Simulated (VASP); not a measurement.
# TlIO3 (R3m) in VASP: further runs, part 2 of 3

VASP 6.6.1.

## 4. Single point, PBEsol

This run uses another cell than the first one, of 18.26 Å³/atom.

The input, INCAR:

```
PREC     = Accurate       # precision mode
ENCUT    = 520            # plane-wave cutoff, eV
EDIFF    = 1E-6           # SCF threshold, eV
ISMEAR   = 0              # smearing method
SIGMA    = 0.1            # smearing width, eV
LREAL    = False          # projectors in reciprocal space
LASPH    = True           # aspherical terms in the spheres
NELM     = 60             # most SCF steps
ALGO     = Normal         # electronic algorithm
ISIF     = 2              # what is computed and relaxed
LWAVE    = False          # write WAVECAR
LCHARG   = False          # write CHGCAR
GGA      = PS             # functional
NBANDS   = 27             # bands
```

The input, KPOINTS:

```
Automatic mesh
0
Gamma
  6 6 6
```

The input, POSCAR:

```
TlIO3
1.0
    3.1507925805      1.8191109445      2.6554335853
   -3.1507925805      1.8191109445      2.6554335853
    0.0000000000     -3.6382218890      2.6554335853
Tl I O
1 1 3
Direct
    0.0087508500      0.0087508500      0.0087508500
    0.5018673300      0.5018673300      0.5018673300
    0.9032876500      0.4618970900      0.4618970900
    0.4618970900      0.9032876500      0.4618970900
    0.4618970900      0.4618970900      0.9032876500
```

Potentials or basis: VASP PAW PBE potentials, release 64 (Tl_d, I, O).

Run with:

```sh
$ cat potpaw_PBE.64/Tl_d/POTCAR potpaw_PBE.64/I/POTCAR potpaw_PBE.64/O/POTCAR > POTCAR
$ mpirun -np 1 vasp_std > vasp.out
```

OUTCAR:

```text
PREC = Accurate
   ENCUT = 520
   EDIFF = 1E-6
   ISMEAR = 0
   LREAL = False
   LASPH = True
   NELM = 60
   ISIF = 2
   GGA = PS

 ion  position               nearest neighbor table
   1  0.009  0.009  0.009-   5 2.94   4 2.94   3 2.94
   2  0.502  0.502  0.502-   5 1.82   4 1.82   3 1.82   5 2.72   4 2.72   3 2.72
   3  0.903  0.462  0.462-   2 1.82   2 2.72   1 2.94
   4  0.462  0.903  0.462-   2 1.82   2 2.72   1 2.94
   5  0.462  0.462  0.903-   2 1.82   2 2.72   1 2.94

  LATTYP: Found a trigonal (rhomboedric) cell.
[... 923 lines left out ...]
  --------------------------------------------------------------------------------------
  -------------------------------------------------------------------------------------
  Total        0.4159215      0.4159215      0.0512407      0.0000000      0.0000000      0.0000000
  in kB        7.2972000      7.2972000      0.8989999      0.0000000      0.0000000      0.0000000
  external PRESSURE =       5.1644667 kB  Pullay stress =       0.0000000 kB

 VOLUME and BASIS-vectors are now :
 -----------------------------------------------------------------------------
  energy-cutoff  :      520.00
  volume of cell :       91.32
      direct lattice vectors                 reciprocal lattice vectors
     3.150792581  1.819110944  2.655433585     0.158690230  0.091619847  0.125528778
    -3.150792581  1.819110944  2.655433585    -0.158690230  0.091619847  0.125528778
     0.000000000 -3.638221889  2.655433585     0.000000000 -0.183239694  0.125528778

 POSITION                                       TOTAL-FORCE (eV/Angst)
 -----------------------------------------------------------------------------------
      0.00000      0.00000      0.06971         0.000000      0.000000      0.036338
      0.00000      0.00000      3.99803         0.000000      0.000000     -0.732178
      1.39073      0.80294      4.85169         0.426767      0.246394      0.231947
     -1.39073      0.80294      4.85169        -0.426767      0.246394      0.231947
      0.00000     -1.60588      4.85169         0.000000     -0.492788      0.231947
 -----------------------------------------------------------------------------------
    total drift:                               -0.000000      0.000001      0.000535

  FREE ENERGIE OF THE ION-ELECTRON SYSTEM (eV)
  ---------------------------------------------------
  free  energy   TOTEN  =       -22.8333485186 eV

  energy  without entropy=      -22.8333485186  energy(sigma->0) =      -22.83334852
```

OSZICAR:

```text
N       E                     dE             d eps       ncg     rms          rms(c)
DAV:   1     0.230823478676E+03    0.23082E+03   -0.19588E+04  1760   0.128E+03
DAV:   2    -0.140171045368E+02   -0.24484E+03   -0.23767E+03  2163   0.293E+02
DAV:   3    -0.282807924269E+02   -0.14264E+02   -0.14164E+02  1966   0.695E+01
DAV:   4    -0.284300842636E+02   -0.14929E+00   -0.14919E+00  1938   0.781E+00
DAV:   5    -0.284320714140E+02   -0.19872E-02   -0.19871E-02  1968   0.889E-01    0.330E+01
DAV:   6    -0.229738773601E+02    0.54582E+01   -0.20548E+01  1800   0.281E+01    0.141E+01
DAV:   7    -0.228903918663E+02    0.83485E-01   -0.22122E+00  1803   0.834E+00    0.137E+01
DAV:   8    -0.228555616061E+02    0.34830E-01   -0.10856E-01  1947   0.202E+00    0.949E+00
DAV:   9    -0.228357273081E+02    0.19834E-01   -0.55489E-02  2081   0.159E+00    0.115E+00
DAV:  10    -0.228333164088E+02    0.24109E-02   -0.11779E-02  1860   0.649E-01    0.157E+00
DAV:  11    -0.228333352430E+02   -0.18834E-04   -0.12707E-03  1915   0.203E-01    0.960E-01
DAV:  12    -0.228333933674E+02   -0.58124E-04   -0.10367E-04  1908   0.587E-02    0.326E-01
DAV:  13    -0.228333497657E+02    0.43602E-04   -0.97550E-05  1946   0.654E-02    0.356E-02
DAV:  14    -0.228333507787E+02   -0.10129E-05   -0.12846E-05  1854   0.189E-02    0.235E-02
DAV:  15    -0.228333483191E+02    0.24596E-05   -0.95898E-06  1869   0.201E-02    0.428E-02
DAV:  16    -0.228333485186E+02   -0.19955E-06   -0.10179E-06   996   0.629E-03
   1 F= -.22833349E+02 E0= -.22833349E+02  d E =-.314345E-11
```

stdout:

```text
POSCAR found type information on POSCAR TlI O
 POSCAR found :  3 types and       5 ions
 scaLAPACK will be used
 -----------------------------------------------------------------------------
|                                                                             |
|                                                                             |
|     You enforced a specific xc type in the INCAR file but a different       |
|     I HOPE YOU KNOW WHAT YOU ARE DOING!                                     |
|                                                                             |
 -----------------------------------------------------------------------------

 LDA part: xc-table for (Slater+PW92), standard interpolation
 POSCAR, INCAR and KPOINTS ok, starting setup
 FFT: planning ... GRIDC
 FFT: planning ... GRID_SOFT
 FFT: planning ... GRID
 WAVECAR not read
 entering main loop
```

It took 2.2 min on 1 thread of Oxide Virtual Turin-like, shared host; peak memory 0.22 GiB.

Results:

- Free energy: -22.8333 eV
- Pressure: 0.5 GPa
- Largest force: 0.732 eV/Å
- Band gap on the k mesh: 2.70 eV

Forces in eV/Å, atoms in the order of the input:
```
Tl   0.000  0.000  0.036
I    0.000  0.000 -0.732
O    0.427  0.246  0.232
O   -0.427  0.246  0.232
O    0.000 -0.493  0.232
```

Levels at points of the mesh, in eV from the valence-band top:
| k point | band 16 | band 17 | band 18 | band 19 | band 20 | band 21 | band 22 | band 23 |
| --- | --- | --- | --- | --- | --- | --- | --- | --- |
| (0.00, 0.00, 0.00) | -1.44 | -1.44 | -1.38 | -1.08 | 6.43 | 6.71 | 6.71 | 7.09 |
| (0.50, 0.00, 0.00) | -1.27 | -1.09 | -1.06 | -0.19 | 3.94 | 4.33 | 6.29 | 6.48 |
| (0.50, 0.50, 0.00) | -1.46 | -0.82 | -0.69 | -0.23 | 3.40 | 3.97 | 5.48 | 5.58 |
| (0.50, 0.50, 0.50) | -0.94 | -0.94 | -0.57 | 0.00 | 2.70 | 2.70 | 3.68 | 6.16 |

Caveat: the PAW data sets were made with another functional, which shifts forces and pressure a little; spin-orbit coupling is left out, which moves the levels of the heavy elements. A k mesh can miss the band edges.

## 5. Relaxation of cell and atoms, PBEsol

This run uses another cell than the first one, of 17.75 Å³/atom.

The input, INCAR:

```
PREC = Accurate ; ENCUT = 600
EDIFF = 1E-6 ; ISMEAR = 0
SIGMA = 0.02 ; LREAL = F
LASPH = T ; NELM = 100
ALGO = Normal ; ISIF = 3
LWAVE = F ; LCHARG = F
GGA = PS ; IBRION = 2
NSW = 100 ; EDIFFG = -0.005
```

KPOINTS is that of step 4.

The input, POSCAR:

```
TlIO3
1.0
    3.1117988967      1.7965979306      2.6463720907
   -3.1117988967      1.7965979306      2.6463720907
    0.0000000000     -3.5931958613      2.6463720907
Tl I O
1 1 3
Direct
    0.0104151991      0.0104151991      0.0104151991
    0.4999669451      0.4999669451      0.4999669451
    0.9096925467      0.4588126595      0.4588126595
    0.4588126595      0.9096925467      0.4588126595
    0.4588126595      0.4588126595      0.9096925467
```

Potentials or basis: VASP PAW PBE potentials, release 64 (Tl_d, I, O).

Run with:

```sh
$ cat potpaw_PBE.64/Tl_d/POTCAR potpaw_PBE.64/I/POTCAR potpaw_PBE.64/O/POTCAR > POTCAR
$ mpirun -np 1 vasp_std > vasp.out
```

OUTCAR:

```text
PREC = Accurate
   ENCUT = 600
   EDIFF = 1E-6
   ISMEAR = 0
   LREAL = F
   LASPH = T
   NELM = 100
   ISIF = 3
   GGA = PS
   IBRION = 2
   NSW = 100
   EDIFFG = -0.005

 ion  position               nearest neighbor table
   1  0.010  0.010  0.010-   5 2.89   4 2.89   3 2.89   2 3.80   2 3.80   2 3.80
   2  0.500  0.500  0.500-   5 1.84   4 1.84   3 1.84   4 2.66   3 2.66   5 2.66   1 3.80   1 3.80
                             1 3.80
   3  0.910  0.459  0.459-   2 1.84   2 2.66   1 2.89
   4  0.459  0.910  0.459-   2 1.84   2 2.66   1 2.89
   5  0.459  0.459  0.910-   2 1.84   2 2.66   1 2.89

  LATTYP: Found a trigonal (rhomboedric) cell.
 ALAT       =     4.4625487942
 COS(alpha) =     0.0275056540

  Lattice vectors:

 A1 = (   3.1117988967,   1.7965979306,   2.6463720907)
 A2 = (  -3.1117988967,   1.7965979306,   2.6463720907)
 A3 = (   0.0000000000,  -3.5931958613,   2.6463720907)

Analysis of symmetry for initial positions (statically):
=====================================================================
 Subroutine PRICEL returns:
 Original cell was already a primitive cell.

 Routine SETGRP: Setting up the symmetry group for a
 trigonal (rhombohedral) supercell.

 Subroutine GETGRP returns: Found  6 space group operations
 (whereof  6 operations were pure point group operations)
 out of a pool of 12 trial point group operations.

The static configuration has the point symmetry C_3v.

Analysis of symmetry for dynamics (positions and initial velocities):
=====================================================================
 Subroutine PRICEL returns:
 Original cell was already a primitive cell.

 Routine SETGRP: Setting up the symmetry group for a
 trigonal (rhombohedral) supercell.

 Subroutine GETGRP returns: Found  6 space group operations
 (whereof  6 operations were pure point group operations)
 out of a pool of 12 trial point group operations.

The dynamic configuration has the point symmetry C_3v.

 Subroutine INISYM returns: Found  6 space group operations
 (whereof  6 operations are pure point group operations),
 and found     1 'primitive' translations
[... 138 lines left out ...]
   NGX = 17   NGY = 17   NGZ = 17

--------------------------------------- Ionic step        1  -------------------------------------------

 number of electron      37.9999991 magnetization

 Free energy of the ion-electron system (eV)
  ---------------------------------------------------
  ext. energy  EPLUGINS =         0.00000000
  ---------------------------------------------------
  free energy    TOTEN  =       -22.86698880 eV

  energy without entropy =      -22.86698880  energy(sigma->0) =      -22.86698880

------------------------ aborting loop because EDIFF is reached ----------------------------------------

  FORCE on cell =-STRESS in cart. coord.  units (eV):
  Direction    XX          YY          ZZ          XY          YZ          ZX
  --------------------------------------------------------------------------------------
  -------------------------------------------------------------------------------------
  Total       -0.1460214     -0.1460214     -0.1724089     -0.0000000      0.0000000      0.0000000
  in kB       -2.6354964     -2.6354964     -3.1117579     -0.0000000      0.0000000      0.0000000
  external PRESSURE =      -2.7942503 kB  Pullay stress =       0.0000000 kB
[... 98 lines left out ...]
  FREE ENERGIE OF THE ION-ELECTRON SYSTEM (eV)
  ---------------------------------------------------
  free  energy   TOTEN  =       -22.8682044036 eV

  energy  without entropy=      -22.8682044036  energy(sigma->0) =      -22.86820440

 E-fermi :   3.5794     XC(G=0):  -9.9993

 val. band max:        3.4910201642   @ k =   0.5000   0.5000   0.5000
 cond. band min:       5.7596420053   @ k =   0.5000   0.5000   0.5000
 fundamental gap:      2.2686218412
 Fermi energy:         3.5793566351

 k-point     1 :       0.0000    0.0000    0.0000
  band No.  band energies     occupation
      1     -16.7273      2.00000
      2     -13.6387      2.00000
      3     -13.6387      2.00000
      4      -5.9502      2.00000
      5      -5.5078      2.00000
      6      -5.5078      2.00000
[... 613 lines left out ...]
     22       8.6869      0.00000
     23       9.0707      0.00000

 [... further k-points ...]

[... ionic steps 4 to 41 ...]

--------------------------------------- Ionic step       42  -------------------------------------------

 number of electron      37.9999995 magnetization

------------------------ aborting loop because EDIFF is reached ----------------------------------------
[... 73 lines left out ...]
--------------------------------------- Ionic step       44  -------------------------------------------

 number of electron      37.9999995 magnetization

 Free energy of the ion-electron system (eV)
  ---------------------------------------------------
  ext. energy  EPLUGINS =         0.00000000
  ---------------------------------------------------
  free energy    TOTEN  =       -22.86918704 eV

  energy without entropy =      -22.86918704  energy(sigma->0) =      -22.86918704

 E-fermi :   3.6444     XC(G=0): -10.0368

 val. band max:        3.5267265078   @ k =   0.5000   0.5000   0.5000
 cond. band min:       5.8227467272   @ k =   0.5000   0.5000   0.5000
 fundamental gap:      2.2960202194
 Fermi energy:         3.6443982853

 k-point     1 :       0.0000    0.0000    0.0000
  band No.  band energies     occupation
      1     -16.6746      2.00000
      2     -13.5652      2.00000
      3     -13.5652      2.00000
      4      -5.8468      2.00000
      5      -5.4631      2.00000
      6      -5.4631      2.00000
[... 647 lines left out ...]
  FREE ENERGIE OF THE ION-ELECTRON SYSTEM (eV)
  ---------------------------------------------------
  free  energy   TOTEN  =       -22.8691870446 eV

  energy  without entropy=      -22.8691870446  energy(sigma->0) =      -22.86918704

 reached required accuracy - stopping structural energy minimisation
```

OSZICAR:

```text
N       E                     dE             d eps       ncg     rms          rms(c)
DAV:   1     0.264357244934E+03    0.26436E+03   -0.21575E+04  1472   0.170E+03
DAV:   2    -0.115752724642E+02   -0.27593E+03   -0.27022E+03  1845   0.347E+02
DAV:   3    -0.281022047453E+02   -0.16527E+02   -0.16491E+02  1647   0.865E+01
[... 257 lines left out ...]
DAV:   3    -0.228691808622E+02    0.51154E-06   -0.20981E-06  1172   0.122E-02
  43 F= -.22869181E+02 E0= -.22869181E+02  d E =0.235648E-05
       N       E                     dE             d eps       ncg     rms          rms(c)
DAV:   1    -0.228691858783E+02   -0.45045E-05   -0.80661E-04  1472   0.208E-01    0.314E-02
DAV:   2    -0.228691875479E+02   -0.16696E-05   -0.30407E-05  1913   0.372E-02    0.948E-03
DAV:   3    -0.228691870446E+02    0.50337E-06   -0.76673E-07  1086   0.737E-03
  44 F= -.22869187E+02 E0= -.22869187E+02  d E =-.382584E-05
```

CONTCAR:

```text
TlIO3
   1.00000000000000
     3.1031158200834792    1.7915847539788905    2.6146892337128502
    -3.1031158200834792    1.7915847539788905    2.6146892337128502
     0.0000000000000000   -3.5831695080563040    2.6146892337120389
  Tl              I               O
     1     1     3
Direct
     0.0044604408914779    0.0044604408914779    0.0044604408914778
     0.4997211543952054    0.4997211543952054    0.4997211543952054
     0.9122945382144423    0.4606119381994356    0.4606119381994357
     0.4606119381994356    0.9122945382144423    0.4606119381994357
     0.4606119381994357    0.4606119381994357    0.9122945382144422

  0.00000000E+00  0.00000000E+00  0.00000000E+00
  0.00000000E+00  0.00000000E+00  0.00000000E+00
  0.00000000E+00  0.00000000E+00  0.00000000E+00
  0.00000000E+00  0.00000000E+00  0.00000000E+00
  0.00000000E+00  0.00000000E+00  0.00000000E+00
```

Run time: 28 min. Hardware: 1 thread of Oxide Virtual Turin-like, shared host; peak memory 0.24 GiB.

What came out:

```yaml
Free_energy: -22.8692 eV
Relaxed_volume: 17.44 Å³/atom
Relaxed_cell: a = 4.436 Å, b = 4.436 Å, c = 4.436 Å, α = 88.79°, β = 88.79°, γ = 88.79°
Space_group_after_relaxing_to_0.1_Å: R3m (No. 160)
Energy_gained_by_relaxing: 0.4 meV/atom
Ionic_steps: 44
Pressure_after_relaxing: 0.0 GPa
Largest_force_after_relaxing: 0.003 eV/Å
Band_gap_on_the_k_mesh: 2.30 eV
```

Forces on the atoms (eV/Å):
```
Tl   0.000  0.000  0.003
I    0.000  0.000  0.000
O    0.000  0.000 -0.001
O    0.000  0.000 -0.001
O    0.000  0.000 -0.001
```

Step by step:
```tsv
step	energy change (eV)	largest force (eV/Å)	pressure (GPa)	volume (Å³)
1	0.0000	0.0400	-0.28	88.77
3	-0.0012	0.0496	0.11	87.90
5	-0.0014	0.0332	-0.07	87.88
7	-0.0016	0.0331	0.03	87.38
9	-0.0017	0.0399	0.15	87.41
11	-0.0018	0.0399	0.15	87.40
13	-0.0020	0.0494	-0.08	87.45
15	-0.0021	0.0202	-0.01	87.42
17	-0.0021	0.0059	0.02	87.40
19	-0.0022	0.0092	-0.04	87.42
21	-0.0022	0.0335	0.02	87.37
23	-0.0022	0.0175	-0.01	87.34
25	-0.0021	0.0225	0.10	87.11
27	-0.0022	0.0088	0.01	87.21
29	-0.0022	0.0113	0.01	87.22
31	-0.0022	0.0119	0.00	87.22
33	-0.0022	0.0122	-0.01	87.22
35	-0.0022	0.0122	-0.01	87.22
37	-0.0022	0.0121	-0.01	87.22
39	-0.0022	0.0121	-0.01	87.22
41	-0.0022	0.0121	-0.01	87.22
43	-0.0022	0.0164	0.06	87.21
44	-0.0022	0.0034	0.02	87.22
```

Final structure:
```yaml
crystal:
  lattice:
    - [3.10312, 1.79158, 2.61469]
    - [-3.10312, 1.79158, 2.61469]
    - [0.00000, -3.58317, 2.61469]
  atoms:
    - { symbol: Tl, position: [0.00446, 0.00446, 0.00446] }
    - { symbol: I, position: [0.49972, 0.49972, 0.49972] }
    - { symbol: O, position: [0.91229, 0.46061, 0.46061] }
    - { symbol: O, position: [0.46061, 0.91229, 0.46061] }
    - { symbol: O, position: [0.46061, 0.46061, 0.91229] }
```

Levels at points of the mesh, in eV from the valence-band top:
| k point | band 17 | band 18 | band 19 | band 20 | band 21 | band 22 |
| --- | --- | --- | --- | --- | --- | --- |
| (0.00, 0.00, 0.00) | -1.57 | -1.57 | -1.25 | 6.56 | 6.73 | 6.73 |
| (0.50, 0.00, 0.00) | -1.26 | -1.25 | -0.20 | 3.87 | 4.05 | 6.28 |
| (0.50, 0.50, 0.00) | -0.81 | -0.79 | -0.23 | 3.09 | 3.70 | 5.50 |
| (0.50, 0.50, 0.50) | -1.00 | -0.69 | 0.00 | 2.30 | 2.30 | 3.43 |

Caveat: the PAW data sets were made with another functional, which shifts forces and pressure a little; spin-orbit coupling is left out, which moves the levels of the heavy elements.

(Part 2 of 3 ends here.)
